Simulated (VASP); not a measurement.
# LaMgO3 (Pm-3m) in VASP: a series of runs

LaMgO3 is run at these levels: r2SCAN; tasks: single point.

Program: VASP 6.6.1. These are calculated values, not measurements. Logs are shortened: lines on timing, memory, paths and dates and some standing lists are left out, and cuts for length are marked.

## 1. The cell of the first run

Symmetry: Pm-3m, No. 221, cubic system. Conventional cell: a = 3.892 Å, b = 3.892 Å, c = 3.892 Å, α = 90.00°, β = 90.00°, γ = 90.00°. Within 3.6 Å of La (site symmetry m-3m) lie 12 O at 2.75 Å and 8 Mg at 3.37 Å. Within 2.6 Å of Mg (site symmetry m-3m) lie 6 O at 1.95 Å. Within 2.6 Å of O (site symmetry 4/mmm) lie 2 Mg at 1.95 Å.

## 2. Single point, r2SCAN

POSCAR reads:

```
LaMgO3
1.0
    3.8924609898      0.0000000000      0.0000000000
    0.0000000000      3.8924609898      0.0000000000
    0.0000000000      0.0000000000      3.8924609898
La Mg O
1 1 3
Direct
    0.0000000000      0.0000000000      0.0000000000
    0.5000000000      0.5000000000      0.5000000000
    0.5000000000      0.5000000000      0.0000000000
    0.5000000000      0.0000000000      0.5000000000
    0.0000000000      0.5000000000      0.5000000000
```

INCAR.step1 reads:

```
PREC = Accurate
ENCUT = 660
ISMEAR = -1
SIGMA = 0.1
LREAL = F
LASPH = T
NELM = 200
NBANDS = 24
GGA = PE
ALGO = Normal
EDIFF = 1E-5
LWAVE = T
LCHARG = F
GGA_COMPAT = F
LMAXMIX = 6
```

INCAR.step2 reads:

```
PREC = Accurate
ENCUT = 660
EDIFF = 1E-6
ISMEAR = -1
SIGMA = 0.1
LREAL = F
LASPH = T
NELM = 200
ALGO = Normal
ISIF = 2
LWAVE = F
LCHARG = F
METAGGA = R2SCAN
LMIXTAU = T
NBANDS = 24
ISTART = 1
GGA_COMPAT = F
LMAXMIX = 6
```

KPOINTS reads:

```
regular mesh
0
Gamma
  6 6 6
```

Potentials or basis: VASP PAW PBE potentials, release 64 (La, Mg, O).

The run is started by

```
cat potpaw_PBE.64/La/POTCAR potpaw_PBE.64/Mg/POTCAR potpaw_PBE.64/O/POTCAR > POTCAR
cp INCAR.step1 INCAR
mpirun -np 1 vasp_std > vasp.out
cp INCAR.step2 INCAR
mpirun -np 1 vasp_std > vasp.out
```

OUTCAR:

```text
PREC = Accurate
   ENCUT = 660
   EDIFF = 1E-6
   ISMEAR = -1
   LREAL = F
   LASPH = T
   NELM = 200
   ISIF = 2
   METAGGA = R2SCAN
   ISTART = 1

 ion  position               nearest neighbor table
   1  0.000  0.000  0.000-   3 2.75   4 2.75   5 2.75   4 2.75   5 2.75   3 2.75   5 2.75   5 2.75
                             3 2.75   4 2.75   4 2.75   3 2.75   2 3.37   2 3.37   2 3.37   2 3.37
   2  0.500  0.500  0.500-   3 1.95   4 1.95   5 1.95   3 1.95   4 1.95   5 1.95   1 3.37   1 3.37
                             1 3.37   1 3.37   1 3.37   1 3.37   1 3.37   1 3.37
   3  0.500  0.500  0.000-   2 1.95   2 1.95   1 2.75   1 2.75   1 2.75   1 2.75
   4  0.500  0.000  0.500-   2 1.95   2 1.95   1 2.75   1 2.75   1 2.75   1 2.75
   5  0.000  0.500  0.500-   2 1.95   2 1.95   1 2.75   1 2.75   1 2.75   1 2.75

  LATTYP: Found a simple cubic cell.
 ALAT       =     3.8924609898

  Lattice vectors:

 A1 = (   3.8924609898,   0.0000000000,   0.0000000000)
 A2 = (   0.0000000000,   3.8924609898,   0.0000000000)
 A3 = (   0.0000000000,   0.0000000000,   3.8924609898)

Analysis of symmetry for initial positions (statically):
=====================================================================
 Subroutine PRICEL returns:
 Original cell was already a primitive cell.

 Routine SETGRP: Setting up the symmetry group for a
 simple cubic supercell.

 Subroutine GETGRP returns: Found 48 space group operations
 (whereof 48 operations were pure point group operations)
 out of a pool of 48 trial point group operations.

The static configuration has the point symmetry O_h .

Analysis of symmetry for dynamics (positions and initial velocities):
=====================================================================
 Subroutine PRICEL returns:
 Original cell was already a primitive cell.

 Routine SETGRP: Setting up the symmetry group for a
 simple cubic supercell.

 Subroutine GETGRP returns: Found 48 space group operations
 (whereof 48 operations were pure point group operations)
 out of a pool of 48 trial point group operations.

The dynamic configuration has the point symmetry O_h .

 Subroutine INISYM returns: Found 48 space group operations
 (whereof 48 operations are pure point group operations),
 and found     1 'primitive' translations

----------------------------------------------------------------------------------------

                                     Primitive cell

  volume of cell :      58.9757

  direct lattice vectors                    reciprocal lattice vectors
     3.892460990  0.000000000  0.000000000     0.256906878  0.000000000  0.000000000
     0.000000000  3.892460990  0.000000000     0.000000000  0.256906878  0.000000000
     0.000000000  0.000000000  3.892460990     0.000000000  0.000000000  0.256906878

  length of vectors
     3.892460990  3.892460990  3.892460990     0.256906878  0.256906878  0.256906878

  position of ions in fractional coordinates (direct lattice)
     0.000000000  0.000000000  0.000000000
     0.500000000  0.500000000  0.500000000
     0.500000000  0.500000000  0.000000000
     0.500000000  0.000000000  0.500000000
     0.000000000  0.500000000  0.500000000

  ion indices of the primitive-cell ions
   primitive index   ion index
                 1           1
                 2           2
                 3           3
                 4           4
                 5           5

----------------------------------------------------------------------------------------

 KPOINTS: regular mesh

Automatic generation of k-mesh.
 Grid dimensions read from file:
 generate k-points for:    6    6    6

 Generating k-lattice:

  Cartesian coordinates                     Fractional coordinates (reciprocal lattice)
     0.042817813  0.000000000  0.000000000     0.166666667  0.000000000  0.000000000
     0.000000000  0.042817813  0.000000000     0.000000000  0.166666667  0.000000000
     0.000000000  0.000000000  0.042817813     0.000000000  0.000000000  0.166666667

  Length of vectors
     0.042817813  0.042817813  0.042817813

  Shift w.r.t. Gamma in fractional coordinates (k-lattice)
     0.000000000  0.000000000  0.000000000

 Subroutine IBZKPT returns following result:
 ===========================================

 Found     20 irreducible k-points:

 Following reciprocal coordinates:
            Coordinates               Weight
  0.000000  0.000000  0.000000      1.000000
  0.166667  0.000000  0.000000      6.000000
  0.333333  0.000000  0.000000      6.000000
  0.500000  0.000000  0.000000      3.000000
  0.166667  0.166667  0.000000     12.000000
  0.333333  0.166667  0.000000     24.000000
[... 12 lines left out ...]
  0.500000  0.500000  0.333333      6.000000
  0.500000  0.500000  0.500000      1.000000
   k-points           NKPTS =     20   k-points in BZ     NKDIM =     20   number of bands    NBANDS=     24
   number of dos      NEDOS =    301   number of ions     NIONS =      5
   total plane-waves  NPLWV =  46656
   dimension x,y,z NGX =    36 NGY =   36 NGZ =   36
   dimension x,y,z NGXF=    72 NGYF=   72 NGZF=   72
   ions per type =               1   1   3
   NGX,Y,Z   is equivalent  to a cutoff of  15.38, 15.38, 15.38 a.u.
   NGXF,Y,Z  is equivalent  to a cutoff of  30.75, 30.75, 30.75 a.u.
 SYSTEM =  unknown system
   PREC   = accura    normal or accurate (medium, high low for compatibility)
   ISTART =      1    job   : 0-new  1-cont  2-samecut
   ICHARG =      0    charge: 1-file 2-atom 10-const
   ISPIN  =      1    spin polarized calculation?
   LNONCOLLINEAR =      F non collinear calculations
   LSORBIT =      F    spin-orbit coupling
   LASPH  =      T    aspherical Exc in radial PAW
   ENCUT  =  660.0 eV  48.51 Ry    6.96 a.u.   8.15  8.15  8.15*2*pi/ulx,y,z
   NELM   =    200;   NELMIN=  2; NELMDL=  0     # of ELM steps
   EDIFF  = 0.1E-05   stopping-criterion for ELM
   LREAL  =      F    real-space projection
   EDIFFG = 0.1E-04   stopping-criterion for IOM
   NSW    =      0    number of steps for IOM
   IBRION =     -1    ionic relax: 0-MD 1-quasi-New 2-CG
   NFREE  =      0    steps in history (QN), initial steepest desc. (CG)
   ISIF   =      2    stress and relaxation
   ISYM   =      2    0-nonsym 1-usesym 2-fastsym
   POTIM  = 0.5000    time-step for ionic-motion
   TEBEG  =    0.0;   TEEND  =   0.0 temperature during run
   PSTRESS=    0.0 pullay stress
   NELECT =      31.0000    total number of electrons
   NUPDOWN=      -1.0000    fix difference up-down
   EMIN   =  10.00;   EMAX   =-10.00  energy-range for DOS
   EFERMI =   0.00;   METHOD = LEGACY
   ISMEAR =    -1;   SIGMA  =   0.10  broadening in eV -4-tet -1-fermi 0-gaus
   EFERMI_NEDOS =   21; number of points for ismear=-14 and -15
   IALGO  =     38    algorithm
   IMIX   =      4    mixing-type and parameters
     AMIX     =   0.40;   BMIX     =  1.00
     AMIX_MAG =   1.60;   BMIX_MAG =  1.00
  volume/ion in A,a.u.               =      11.80        79.60
  Fermi-wavevector in a.u.,A,eV,Ry     =   1.321208  2.496721 23.750194  1.745590
  Thomas-Fermi vector in A             =   2.450978
   LORBIT       =      0    0 simple, 1 ext, 2 COOP (PROOUT), +10 PAW based schemes
   METAGGA = R2SCAN    functional components
   LHFCALC =     F    Hartree Fock is set to
   AEXX    =    0.0000 exact exchange contribution
   IVDW    =     0    specifies the selected vdW correction
   LEPSILON=     F    determine dielectric tensor
   LRPA    =     F    only Hartree local field effects (RPA)
 non-spin polarized calculation
  energy-cutoff  :      660.00
  volume of cell :       58.98
 maximum number of plane-waves:      2301
 NGX is ok and might be reduce to    36
   NGX = 17   NGY = 17   NGZ = 17

 number of electron      31.0000005 magnetization

 Free energy of the ion-electron system (eV)
  ---------------------------------------------------
  ext. energy  EPLUGINS =         0.00000000
  ---------------------------------------------------
  free energy    TOTEN  =       -65.92997559 eV

  energy without entropy =      -65.77553227  energy(sigma->0) =      -65.85275393

 E-fermi :   5.4434     XC(G=0): -11.8538

 val. band max:        5.4030567136   @ k =   0.3333   0.3333   0.1667
 cond. band min:       5.4535915528   @ k =   0.3333   0.3333   0.0000
 fundamental gap:      0.0505348392
 Fermi energy:         5.4433694367

 k-point     1 :       0.0000    0.0000    0.0000
  band No.  band energies     occupation
      1     -26.1566      2.00000
      2     -12.6001      2.00000
      3     -11.1271      2.00000
      4     -11.1271      2.00000
      5      -9.2108      2.00000
      6      -9.2108      2.00000
[... 16 lines left out ...]
     23      10.7375      0.00000
     24      10.7375      0.00000

 k-point     2 :       0.1667    0.0000    0.0000
  band No.  band energies     occupation
      1     -26.1413      2.00000
      2     -12.6782      2.00000
      3     -11.3289      2.00000
      4     -11.1149      2.00000
      5      -9.1836      2.00000
      6      -9.1836      2.00000
[... 16 lines left out ...]
     23      10.6638      0.00000
     24      10.7070      0.00000

 k-point     3 :       0.3333    0.0000    0.0000
  band No.  band energies     occupation
      1     -26.1104      2.00000
      2     -12.8870      2.00000
      3     -11.5324      2.00000
      4     -11.0903      2.00000
      5      -9.1281      2.00000
      6      -9.1281      2.00000
[... 16 lines left out ...]
     23      10.6249      0.00000
     24      11.4819      0.00000

 k-point     4 :       0.5000    0.0000    0.0000
  band No.  band energies     occupation
      1     -26.0947      2.00000
      2     -13.0081      2.00000
      3     -11.5772      2.00000
      4     -11.0778      2.00000
      5      -9.0998      2.00000
      6      -9.0998      2.00000
[... 16 lines left out ...]
     23      10.6161      0.00000
     24      11.9160      0.00000

 k-point     5 :       0.1667    0.1667    0.0000
  band No.  band energies     occupation
      1     -26.1265      2.00000
      2     -12.6979      2.00000
      3     -11.4584      2.00000
      4     -11.1855      2.00000
      5      -9.1569      2.00000
      6      -9.0246      2.00000
[... 16 lines left out ...]
     23      10.6248      0.00000
     24      10.9498      0.00000

 k-point     6 :       0.3333    0.1667    0.0000
  band No.  band energies     occupation
      1     -26.0967      2.00000
      2     -12.7961      2.00000
      3     -11.6860      2.00000
      4     -11.1749      2.00000
      5      -9.1025      2.00000
      6      -8.9945      2.00000
[... 16 lines left out ...]
     23      10.5772      0.00000
     24      11.6004      0.00000
[... 271 lines left out ...]
 k-point    17 :       0.3333    0.3333    0.3333
  band No.  band energies     occupation
      1     -26.0321      2.00000
      2     -12.2931      2.00000
      3     -11.6295      2.00000
      4     -11.6295      2.00000
      5      -9.3278      2.00000
      6      -9.3278      2.00000
[... 16 lines left out ...]
     23      10.6895      0.00000
     24      12.3600      0.00000

 k-point    18 :       0.5000    0.3333    0.3333
  band No.  band energies     occupation
      1     -26.0197      2.00000
      2     -12.0863      2.00000
      3     -11.8477      2.00000
      4     -11.4824      2.00000
      5      -9.5325      2.00000
      6      -9.2114      2.00000
[... 16 lines left out ...]
     23      10.6439      0.00000
     24      12.3312      0.00000

 k-point    19 :       0.5000    0.5000    0.3333
  band No.  band energies     occupation
      1     -26.0077      2.00000
      2     -11.7855      2.00000
      3     -11.7855      2.00000
      4     -11.6403      2.00000
      5      -9.5111      2.00000
      6      -9.4050      2.00000
[... 16 lines left out ...]
     23      10.5956      0.00000
     24      11.8232      0.00000

 k-point    20 :       0.5000    0.5000    0.5000
  band No.  band energies     occupation
      1     -25.9963      2.00000
      2     -11.6058      2.00000
      3     -11.6058      2.00000
      4     -11.6058      2.00000
      5      -9.6672      2.00000
      6      -9.6672      2.00000
[... 16 lines left out ...]
     23      10.6756      0.00000
     24      11.5762      0.00000

------------------------ aborting loop because EDIFF is reached ----------------------------------------

  FORCE on cell =-STRESS in cart. coord.  units (eV):
  Direction    XX          YY          ZZ          XY          YZ          ZX
  --------------------------------------------------------------------------------------
  -------------------------------------------------------------------------------------
  Total        0.5629205      0.5629205      0.5629205     -0.0000000     -0.0000000      0.0000000
  in kB       15.2927241     15.2927241     15.2927241     -0.0000000     -0.0000000      0.0000000
  external PRESSURE =      15.2927241 kB  Pullay stress =       0.0000000 kB

 VOLUME and BASIS-vectors are now :
 -----------------------------------------------------------------------------
  energy-cutoff  :      660.00
  volume of cell :       58.98
      direct lattice vectors                 reciprocal lattice vectors
     3.892460990  0.000000000  0.000000000     0.256906878  0.000000000  0.000000000
     0.000000000  3.892460990  0.000000000     0.000000000  0.256906878  0.000000000
     0.000000000  0.000000000  3.892460990     0.000000000  0.000000000  0.256906878

 POSITION                                       TOTAL-FORCE (eV/Angst)
 -----------------------------------------------------------------------------------
      0.00000      0.00000      0.00000         0.000000      0.000000      0.000000
      1.94623      1.94623      1.94623         0.000000      0.000000      0.000000
      1.94623      1.94623      0.00000         0.000000      0.000000      0.000000
      1.94623      0.00000      1.94623         0.000000      0.000000      0.000000
      0.00000      1.94623      1.94623         0.000000      0.000000      0.000000
 -----------------------------------------------------------------------------------
    total drift:                                0.000000      0.000000      0.000000

  FREE ENERGIE OF THE ION-ELECTRON SYSTEM (eV)
  ---------------------------------------------------
  free  energy   TOTEN  =       -65.9299755923 eV

  energy  without entropy=      -65.7755322692  energy(sigma->0) =      -65.85275393
```

Wall time 3.6 min (1 thread of Intel Xeon 8481C, shared host); peak memory 0.26 GiB.

What came out:

```
Free energy            : -65.9300 eV
Pressure               : 1.5 GPa
Band gap on the k mesh : zero (an odd number of electrons rules out a gap without spin polarisation)
```

Levels at points of the mesh, in eV from the Fermi level:
```tsv
k point	band 12	band 13	band 14	band 15	band 16	band 17	band 18	band 19	band 20	band 21
(0.00, 0.00, 0.00)	-1.12	-1.12	0.25	0.25	0.25	4.01	4.01	4.94	5.11	5.11
(0.50, 0.00, 0.00)	-2.06	-1.30	-1.30	-0.43	-0.43	4.66	4.83	4.90	4.99	4.99
(0.50, 0.50, 0.00)	-1.91	-1.07	-1.07	-0.56	0.13	4.69	4.69	4.95	4.95	5.02
(0.50, 0.50, 0.50)	-0.53	-0.53	0.16	0.16	0.16	4.80	4.80	4.80	5.05	5.23
```

Caveat: the PAW data sets were made with another functional, which shifts forces and pressure a little; spin-orbit coupling is left out, which moves the levels of the heavy elements; an odd number of electrons without spin polarisation forces a metal; a magnetic or distorted state may lie lower.

## 3. Single point, r2SCAN

This run uses another cell than the first one, of 12.29 Å³/atom.

POSCAR: that of step 2 with these lines changed.

```diff
@@ -2,5 +2,5 @@
 1.0
-    3.8924609898      0.0000000000      0.0000000000
-    0.0000000000      3.8924609898      0.0000000000
-    0.0000000000      0.0000000000      3.8924609898
+    3.9457890000      0.0000000000      0.0000000000
+    0.0000000000      3.9457890000      0.0000000000
+    0.0000000000      0.0000000000      3.9457890000
 La Mg O
```

INCAR.step1 reads:

```
  PREC = Accurate
  ENCUT = 660
  ISMEAR = -1
  SIGMA = 0.1
  LREAL = F
  LASPH = T
  NELM = 200
  NBANDS = 24
  GGA = PE
  ALGO = Normal
  EDIFF = 1E-5
  LWAVE = T
  LCHARG = F
  GGA_COMPAT = F
  LMAXMIX = 6
```

INCAR.step2 reads:

```
  PREC = Accurate
  ENCUT = 660
  EDIFF = 1E-6
  ISMEAR = -1
  SIGMA = 0.1
  LREAL = F
  LASPH = T
  NELM = 200
  ALGO = Normal
  ISIF = 2
  LWAVE = F
  LCHARG = T
  METAGGA = R2SCAN
  LMIXTAU = T
  LELF = T
  LVHAR = T
  NBANDS = 24
  ISTART = 1
  GGA_COMPAT = F
  LMAXMIX = 6
```

KPOINTS reads:

```
Automatic mesh
0
Gamma
  6 6 6
```

Potentials or basis: VASP PAW PBE potentials, release 64 (La, Mg, O).

The run is started by

```
cat potpaw_PBE.64/La/POTCAR potpaw_PBE.64/Mg/POTCAR potpaw_PBE.64/O/POTCAR > POTCAR
cp INCAR.step1 INCAR
mpirun -np 1 vasp_std > vasp.out
cp INCAR.step2 INCAR
mpirun -np 1 vasp_std > vasp.out
```

Run time: 4.1 min. Hardware: 1 thread of Intel Xeon 8481C, shared host; peak memory 0.26 GiB.

It converged, with:

```
Free energy            : -65.9133 eV
Pressure               : -4.4 GPa
Band gap on the k mesh : zero (an odd number of electrons rules out a gap without spin polarisation)
```

Levels at points of the mesh, in eV from the Fermi level:
```
           k point  band 13  band 14  band 15  band 16  band 17  band 18  band 19  band 20
(0.00, 0.00, 0.00)    -1.04     0.22     0.22     0.22     3.92     3.92     4.69     4.84
(0.50, 0.00, 0.00)    -1.24    -1.24    -0.41    -0.41     4.44     4.60     4.65     4.73
(0.50, 0.50, 0.00)    -1.06    -1.06    -0.53     0.13     4.46     4.46     4.70     4.70
(0.50, 0.50, 0.50)    -0.50     0.17     0.17     0.17     4.56     4.56     4.56     4.79
```

Caveat: the cell stands under tension; the PAW data sets were made with another functional, which shifts forces and pressure a little; spin-orbit coupling is left out, which moves the levels of the heavy elements; an odd number of electrons without spin polarisation forces a metal; a magnetic or distorted state may lie lower.

The gap in the log of VASP goes by the Fermi energy; the results here count the filled bands.